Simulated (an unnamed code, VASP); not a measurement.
# Te2Mo in two plane-wave programs

Aim: how closely do two programs agree when they are given the same cell, functional and k mesh? Of the first pair: The structure shown is the start of the unnamed-code relaxation below; VASP solves that cell, so the two are compared at the walk's first step.

Program: the unnamed code. Level of theory: plane waves, with VASP 6.6.1 beside it; PBE. Results are calculated unless marked as measured.

**1. Set-up**

The cell holds 3 atoms: 2 Te and 1 Mo. Its edges and angles: a = 3.594 Å, b = 3.594 Å, c = 30.959 Å, α = 90.0°, β = 90.0°, γ = 120.0°. Vacuum lies along c. The height across the vacuum is the one that the program set for its solve, not the one typed.

**2. The unnamed code: relaxation, PBE**

The unnamed code runs on its default PAW (the set named soft_2) files.

The two programs are compared at the cell with which this relaxation starts, whose forces are those of its first step.

input.yaml

```yaml
crystal:
  lattice:
    - [3.59416559, 0.0, 0.0]
    - [-1.79708279, 3.1126387, 0.0]
    - [0.0, 0.0, 19.30763106]
  atoms:
    - { symbol: Te, position: [0.33333333, 0.66666667, 0.59269986] }
    - { symbol: Te, position: [0.33333333, 0.66666667, 0.40730014] }
    - { symbol: Mo, position: [0.0, 0.0, 0.50004769] }
  periodic: [true, true, false]
kpoints:
  mp_grid: { grid: [7, 7, 1] }
scf:
  occupations: { method: fermi_dirac, width: 0.05 }
hamiltonian:
  xc: pbe
  pseudopotentials: { kind: paw }
output:
  forces: true
  stress: true
relax:
  f_tol: 0.02
  max_steps: 50
  cell: {}
```

Command:

```sh
> dft run input.yaml --threads 4 --pin off --max-ram 8192MiB --backend cpu --events-out ev --progress --plain --runs-dir out
```

Numbers of over 12 decimals in the logs are rounded to 6 here.

What it wrote:

```text
Warning: crystal.periodic: the lattice vector that does not repeat stood 0.000° off the slab's normal, 19.308 Å along it as the deck builds it. The run solves the slab on a vector along the normal, 30.959 Å long, with every atom where it was (on the deck's vector they left 15.73 Å outside them, and the widest stretch free of ions among them is 1.79 Å). A fractional position that the run reports is one of the run's ce [...]
crystal.periodic: the lattice vector that does not repeat stood 0.000° off the slab's normal, 19.308 Å along it as the deck builds it. The run solves the slab on a vector along the normal, 30.959 Å long, with every atom where it was (on the deck's vector they left 15.73 Å outside them, and the widest stretch free of ions among them is 1.79 Å). A fractional position that the run reports is one of the run's cell, which [...]
Engine: dft, aarch64-unknown-linux-gnu
Pseudopotentials: kind: paw
Pseudopotential: Te, paw, valence charge 16, recommended cutoff 420 eV (normal), Te.paw
Pseudopotential: Mo, paw, valence charge 14, recommended cutoff 420 eV (normal), Mo.paw
Functional definition: PBE
  parameter kappa = 0.804
  parameter beta = 0.066725
  exchange = pbe_x(kappa = kappa, mu = beta*pi^2/3)
  correlation = pbe_c(beta = beta)
Crystal: 3 atoms, lattice volume = 346.352 Å³
Basis set: ecut = 420 eV, 6679 PW (Γ), exchange–correlation on 50×50×432 points (8 copies of the dense FFT grid, shifted against one another)
Bands: 28, of which v1, the nominal top of the filled ones, is band 23 counted from 1 (22 counted from 0)
Symmetry: 6 space group operations
Space group: P3m1 (ITA 156), of the structure as read, at distance tolerance 7.0e-5 Å
k-points: 8 of 49 (time reversal used)
Non-local potential: Te, projectors of the file, l = 0: 2, l = 1: 2, l = 2: 2, l = 3: 2
Non-local potential: Mo, projectors of the file, l = 0: 3, l = 1: 2, l = 2: 2, l = 3: 1
PAW form: soft (Blöchl's): semilocal exchange-correlation on the pseudo side does not see the compensation charge
PAW one-centre angular grid: Te, 590 points (default); XC on 64 Gauss nodes
PAW one-centre angular grid: Mo, 590 points (default); XC on 64 Gauss nodes
Initial density: superposition of atomic densities (neutral atoms: chi_scale 0, normalization atom), corrected by the library's trained network
Initial wavefunctions: pseudopotential atomic-orbital guess
Functional: x = pbe(κ = 0.804, μ = 0.219515), c = pbe(β = 0.066725)
SCF iter   1: F=—  HF=-18916.711333 eV  |F-HF|=—  |Δ(HF+E_count)|=         —  Δρ=2.18e-3  dr2=6.16e-3  ethr=1.77e-3  ⟨swp⟩=17.0  Hψ=1711  notcnv=0
preconditioner: auto → Resta (q_TF=auto, 1.949 Å⁻¹)  ε∞=2.4  [insulator: Δε(μ)=1.325 eV  Ē_g=7.096 eV  σ=0.050 eV  W_gap=1.00  n_scr=18 (ndim 8)  ℏωp=8.5 eV  f_vac=0.752  D(μ)=0.00/eV (n_scr^D=0)  ε∞_Penn≈2.4  vacuum switching on, ρ_ref=3.7e-3 e/Å³]
[...]
SCF iter   3: F=—  HF=-18916.724653 eV  |F-HF|=—  |Δ(HF+E_count)|=   4.09e-5  Δρ=2.65e-4  dr2=1.58e-3  ethr=1.80e-6  ⟨swp⟩=3.1  Hψ=330  notcnv=0
SCF iter   4: F=—  HF=-18916.724575 eV  |F-HF|=—  |Δ(HF+E_count)|=   7.72e-5  Δρ=1.67e-4  dr2=5.55e-4  ethr=1.80e-6  ⟨swp⟩=2.6  Hψ=317  notcnv=0
SCF iter   5: F=—  HF=-18916.724543 eV  |F-HF|=—  |Δ(HF+E_count)|=   3.28e-5  Δρ=6.91e-5  dr2=6.53e-5  ethr=1.21e-6  ⟨swp⟩=2.0  Hψ=294  notcnv=0
SCF iter   6: F=—  HF=-18916.724624 eV  |F-HF|=—  |Δ(HF+E_count)|=   8.14e-5  Δρ=3.43e-5  dr2=1.69e-5  ethr=1.42e-7  ⟨swp⟩=2.6  Hψ=294  notcnv=0
SCF iter   7: F=—  HF=-18916.724623 eV  |F-HF|=—  |Δ(HF+E_count)|=   1.25e-6  Δρ=7.98e-6  dr2=4.22e-7  ethr=3.67e-8  ⟨swp⟩=2.4  Hψ=297  notcnv=0
SCF iter   8: F=-18916.724623 eV  HF=-18916.724623 eV  |F-HF|=4.65e-8  |Δ(HF+E_count)|=   7.24e-8  Δρ=2.24e-6  dr2=7.09e-8  ethr=6.52e-10  ⟨swp⟩=7.1  Hψ=1000  notcnv=0
SCF 2 converged in 8 iterations: F = -18916.724623 eV  dr2 = 7.09e-8
relax step   2: F+E_penalty+E_count = -18916.72462284 eV  Δ(F+E_penalty+E_count) = -4.023e-3 eV  max|allowed force component| = 2.477e-1 eV/Å  Δτ_max = 0.0408 Å  P = -0.137 N/m  Ω = 336.804 Å³  energy of the carried Pulay correction = +3.957e-4 eV  fix = [c, alpha, beta]  reactions: c -0.000 N/m  (8 SCF iters, dr2 threshold 3.00e-7 eV, accepted)
[...]
relax step   3: F+E_penalty+E_count = -18916.72932869 eV  Δ(F+E_penalty+E_count) = -4.706e-3 eV  max|allowed force component| = 1.458e-2 eV/Å  Δτ_max = 0.0229 Å  P = +0.056 N/m  Ω = 338.654 Å³  energy of the carried Pulay correction = +3.181e-4 eV  fix = [c, alpha, beta]  reactions: c +0.000 N/m  (7 SCF iters, dr2 threshold 3.00e-7 eV, accepted)
[...]
relax step   4: F+E_penalty+E_count = -18916.72934050 eV  Δ(F+E_penalty+E_count) = -1.182e-5 eV  max|allowed force component| = 1.258e-3 eV/Å  Δτ_max = 0.0007 Å  P = +0.007 N/m  Ω = 338.817 Å³  energy of the carried Pulay correction = +3.113e-4 eV  fix = [c, alpha, beta]  reactions: c +0.000 N/m  (6 SCF iters, dr2 threshold 4.21e-9 eV, accepted)
[...]
relax step   5: F+E_penalty+E_count = -18916.72902803 eV  Δ(F+E_penalty+E_count) = +3.125e-4 eV  max|allowed force component| = 1.252e-3 eV/Å  Δτ_max = 0.0000 Å  P = +0.007 N/m  Ω = 338.817 Å³  fix = [c, alpha, beta]  reactions: c +0.000 N/m  stress off target by 7.35e-3 N/m on what of the cell is left free  SCF on the basis re-selected at this cell (its energy is not comparable with the rows above)  (7 SCF iters)
basis re-selected at this cell: Δ(F+E_penalty+E_count) = +3.125e-4 eV, ΔP = +0.001 N/m vs the last step (what re-selecting the basis moved, of the pressure what is left beyond the Pulay correction that the steps carried, after the strain that the cell walked since its last selection, with what the two solves' SCF thresholds leave and, on support functions, any second-order correction that the steps lacked; it is no measure of the basis error at this ecutwfc). The dense FFT grid was sized anew with the basis: this SCF ran on 24×24×216 points, the steps before it on 25×25×216, so part of this shift can come from that change (see relax.cell in the input reference). [rest of the remark cut]
SCF converged after 7 iterations
Free energy (F): -18916.729028 eV
Harris-Foulkes:  -18916.729028 eV  (|F-HF|=2.55e-11)
Internal energy: -18916.729028 eV  (E = F + TS)
E sigma→0 (E₀):  -18916.729028 eV
Entropy (-TS):   -0.000000 eV (-0.000 meV/atom)
Fermi energy:    -4.319060 eV
--- Per-component energies (eV) ---
  E_band       = -1360.386319
  E_kinetic    = 802.732593
  E_local      = -106591.329925  (includes V_loc(G=0)·N_el)
  E_nonlocal   = -476.426753
  E_hartree    = 53123.489233
  E_xc         = -431.955600
  E_vxc        = -437.159020  (∫ρ·V_xc dr)
  E_paw        = -12526.920504  (= ΣΔE_a)
  E_vpaw       = -905.181280  (= ΣTr[D̂ρ^β])
  E_aug_tail   = -0.000321  (compensation charges beyond the density's cutoff)
  E_ewald      = 47183.682249
  E_smearing   = -0.000000  (= −TS)
  E_closure    = -0.000000  (closes the sum)
  Σ components = -18916.729028   (vs F -18916.729028, Δ=0.00e0)
--- Forces (eV/Å), atoms counted from 1 ---
  atom   1  Te    -0.00000000    -0.00000000    -0.00025712
  atom   2  Te    -0.00000000    -0.00000000    -0.00099545
  atom   3  Mo     0.00000000     0.00000000     0.00125232
  max |Σ_I F_I| component: 2.49e-7 eV/Å
--- 2D stress c σ (N/m, compression-positive) ---
        0.007352       0.000000      -0.000000
        0.000000       0.007352      -0.000000
       -0.000000      -0.000000       0.000000
  P = ½ c Tr σ = 0.0074 N/m
--- Relaxed structure (4 steps of the walk, 4 accepted, 1 SCFs on fresh bases) ---
  F+E_penalty+E_count = -18916.72902803 eV   max|allowed force component| = 1.252e-3 eV/Å   (the final SCF, on the basis selected at the relaxed cell)
  cell:  # Å, volume = 338.8169 Å³
    - [3.554855, -2.855178281669757e-9, 0]
    - [-1.777428, 3.078595, 0]
    - [0, 0, 30.959259]
  atoms:
    - { symbol: Te, position: [0.333333, 0.666667, 0.370231] }
    - { symbol: Te, position: [0.333333, 0.666667, 0.253436] }
    - { symbol: Mo, position: [3.7025834042549356e-17, 4.52245736084286e-17, 0.311832] }
```

Wall time 8.2 s (4 threads of Arm Neoverse V2, shared host); peak memory 0.61 GiB.

Reading the cycles: dr2 is the Hartree energy of the density residual (eV), the measure of convergence; HF is the Harris–Foulkes estimate of the energy, which meets the free energy F at convergence.

**3. VASP: single point, PBE, start cell, pair 1**

The same cell, functional, mesh and smearing now go to VASP, with its own data sets.

Lines of VASP's logs that name or quote its potential files are left out.

INCAR

```
SYSTEM = Te2Mo
PREC = Accurate
ENCUT = 400
EDIFF = 1E-06
NELM = 120
ISMEAR = -1
SIGMA = 0.05
LREAL = .FALSE.
ALGO = Normal
GGA = PE
NBANDS = 19
LASPH = .TRUE.
LORBIT = 11
LWAVE = .FALSE.
LCHARG = .FALSE.
ISIF = 2
LDIPOL = .TRUE.
IDIPOL = 3
DIPOL = 0.5 0.5 0.312
LVHAR = .TRUE.
GGA_COMPAT = .FALSE.
EFERMI = MIDGAP
NELMDL = -8
KPAR = 2
```

POSCAR

```
Te2Mo
1.0
    3.5941660000      0.0000000000      0.0000000000
   -1.7970830000      3.1126390000      0.0000000000
    0.0000000000      0.0000000000     30.9592590000
Te Mo
2 1
Direct
    0.3333332262      0.6666664525      0.3696351389
    0.3333332262      0.6666664525      0.2540112798
    0.0000000000      0.0000000000      0.3118529420
```

KPOINTS

```
Automatic mesh
0
Gamma
7 7 1
0 0 0
```

The projector-augmented-wave data sets are Te and Mo_sv (PBE family, release 64).

Command:

```sh
> mpirun -np 2 vasp_std
```

What it wrote:

```text
[banner, memory and clock lines left out]
running    2 mpi-ranks, on    1 nodes
 distrk:  each k-point on    1 cores,    2 groups
 distr:  one band on    1 cores,    1 groups

 POSCAR found type information on POSCAR TeMo
 POSCAR found :  2 types and       3 ions
 LDA part: xc-table for (Slater+PW92), standard interpolation
 POSCAR, INCAR and KPOINTS ok, starting setup
 FFT: planning ... GRIDC
 FFT: planning ... GRID_SOFT
 FFT: planning ... GRID
 WAVECAR not read
 entering main loop
       N       E                     dE             d eps       ncg     rms          rms(c)
DAV:   1     0.121152787904E+03    0.12115E+03   -0.10971E+04   432   0.807E+02
DAV:   2    -0.760548796589E+01   -0.12876E+03   -0.12668E+03   425   0.175E+02
DAV:   3    -0.184537871143E+02   -0.10848E+02   -0.10769E+02   434   0.449E+01
DAV:   4    -0.186987569544E+02   -0.24497E+00   -0.24412E+00   428   0.703E+00
DAV:   5    -0.187017253985E+02   -0.29684E-02   -0.29680E-02   413   0.863E-01
DAV:   6    -0.187017875969E+02   -0.62198E-04   -0.62197E-04   449   0.102E-01
DAV:   7    -0.187017883016E+02   -0.70463E-06   -0.70472E-06   422   0.110E-02
DAV:   8    -0.187017883133E+02   -0.11727E-07   -0.11528E-07   332   0.137E-03    0.142E+01
DAV:   9    -0.183454422200E+02    0.35635E+00   -0.56840E+00   310   0.131E+01    0.632E+00
DAV:  10    -0.183134739977E+02    0.31968E-01   -0.57674E+00   324   0.114E+01    0.470E+00
DAV:  11    -0.180172191877E+02    0.29625E+00   -0.13458E+00   307   0.601E+00    0.130E+00
DAV:  12    -0.180194165753E+02   -0.21974E-02   -0.11673E-01   366   0.184E+00    0.813E-01
DAV:  13    -0.180132930308E+02    0.61235E-02   -0.28269E-02   348   0.966E-01    0.226E-01
DAV:  14    -0.180130298797E+02    0.26315E-03   -0.98203E-04   398   0.185E-01    0.906E-02
[...]
DAV:  19    -0.180132051909E+02   -0.76366E-04   -0.86927E-06   380   0.122E-02    0.587E-03
DAV:  20    -0.180132729804E+02   -0.67790E-04   -0.29250E-06   305   0.606E-03    0.303E-03
DAV:  21    -0.180133016831E+02   -0.28703E-04   -0.51592E-07   299   0.193E-03    0.124E-03
DAV:  22    -0.180133198532E+02   -0.18170E-04   -0.48474E-07   281   0.157E-03    0.107E-03
DAV:  23    -0.180133262651E+02   -0.64118E-05   -0.10605E-07   259   0.955E-04    0.337E-04
DAV:  24    -0.180133298012E+02   -0.35361E-05   -0.73551E-08   247   0.667E-04    0.422E-04
DAV:  25    -0.180133316984E+02   -0.18973E-05   -0.33414E-08   221   0.654E-04    0.164E-04
DAV:  26    -0.180133321968E+02   -0.49834E-06   -0.38578E-09   197   0.233E-04
   1 F= -.18013332E+02 E0= -.18013332E+02  d E =-.752007E-06
```

Hardware: 2 MPI ranks of Intel Xeon Platinum 8581C at 2.10GHz (Emerald Rapids), shared host.

(Part 1 of 2 ends here.)

[Lines on the potential files, build, host, timing and source positions are cut from VASP's logs without a mark.]

[Logs are printed without paths, hosts, clocks, repeated set-up lines and the standing remarks that a program may print on its own settings, such as how far it seeks lower states.]

[Hosts, paths, dates, database ids (printed as entryN), source tags and the programs' standing remarks are cut or masked in the printed files.]

[VASP runs that did not converge can be left out without a line of their own.]
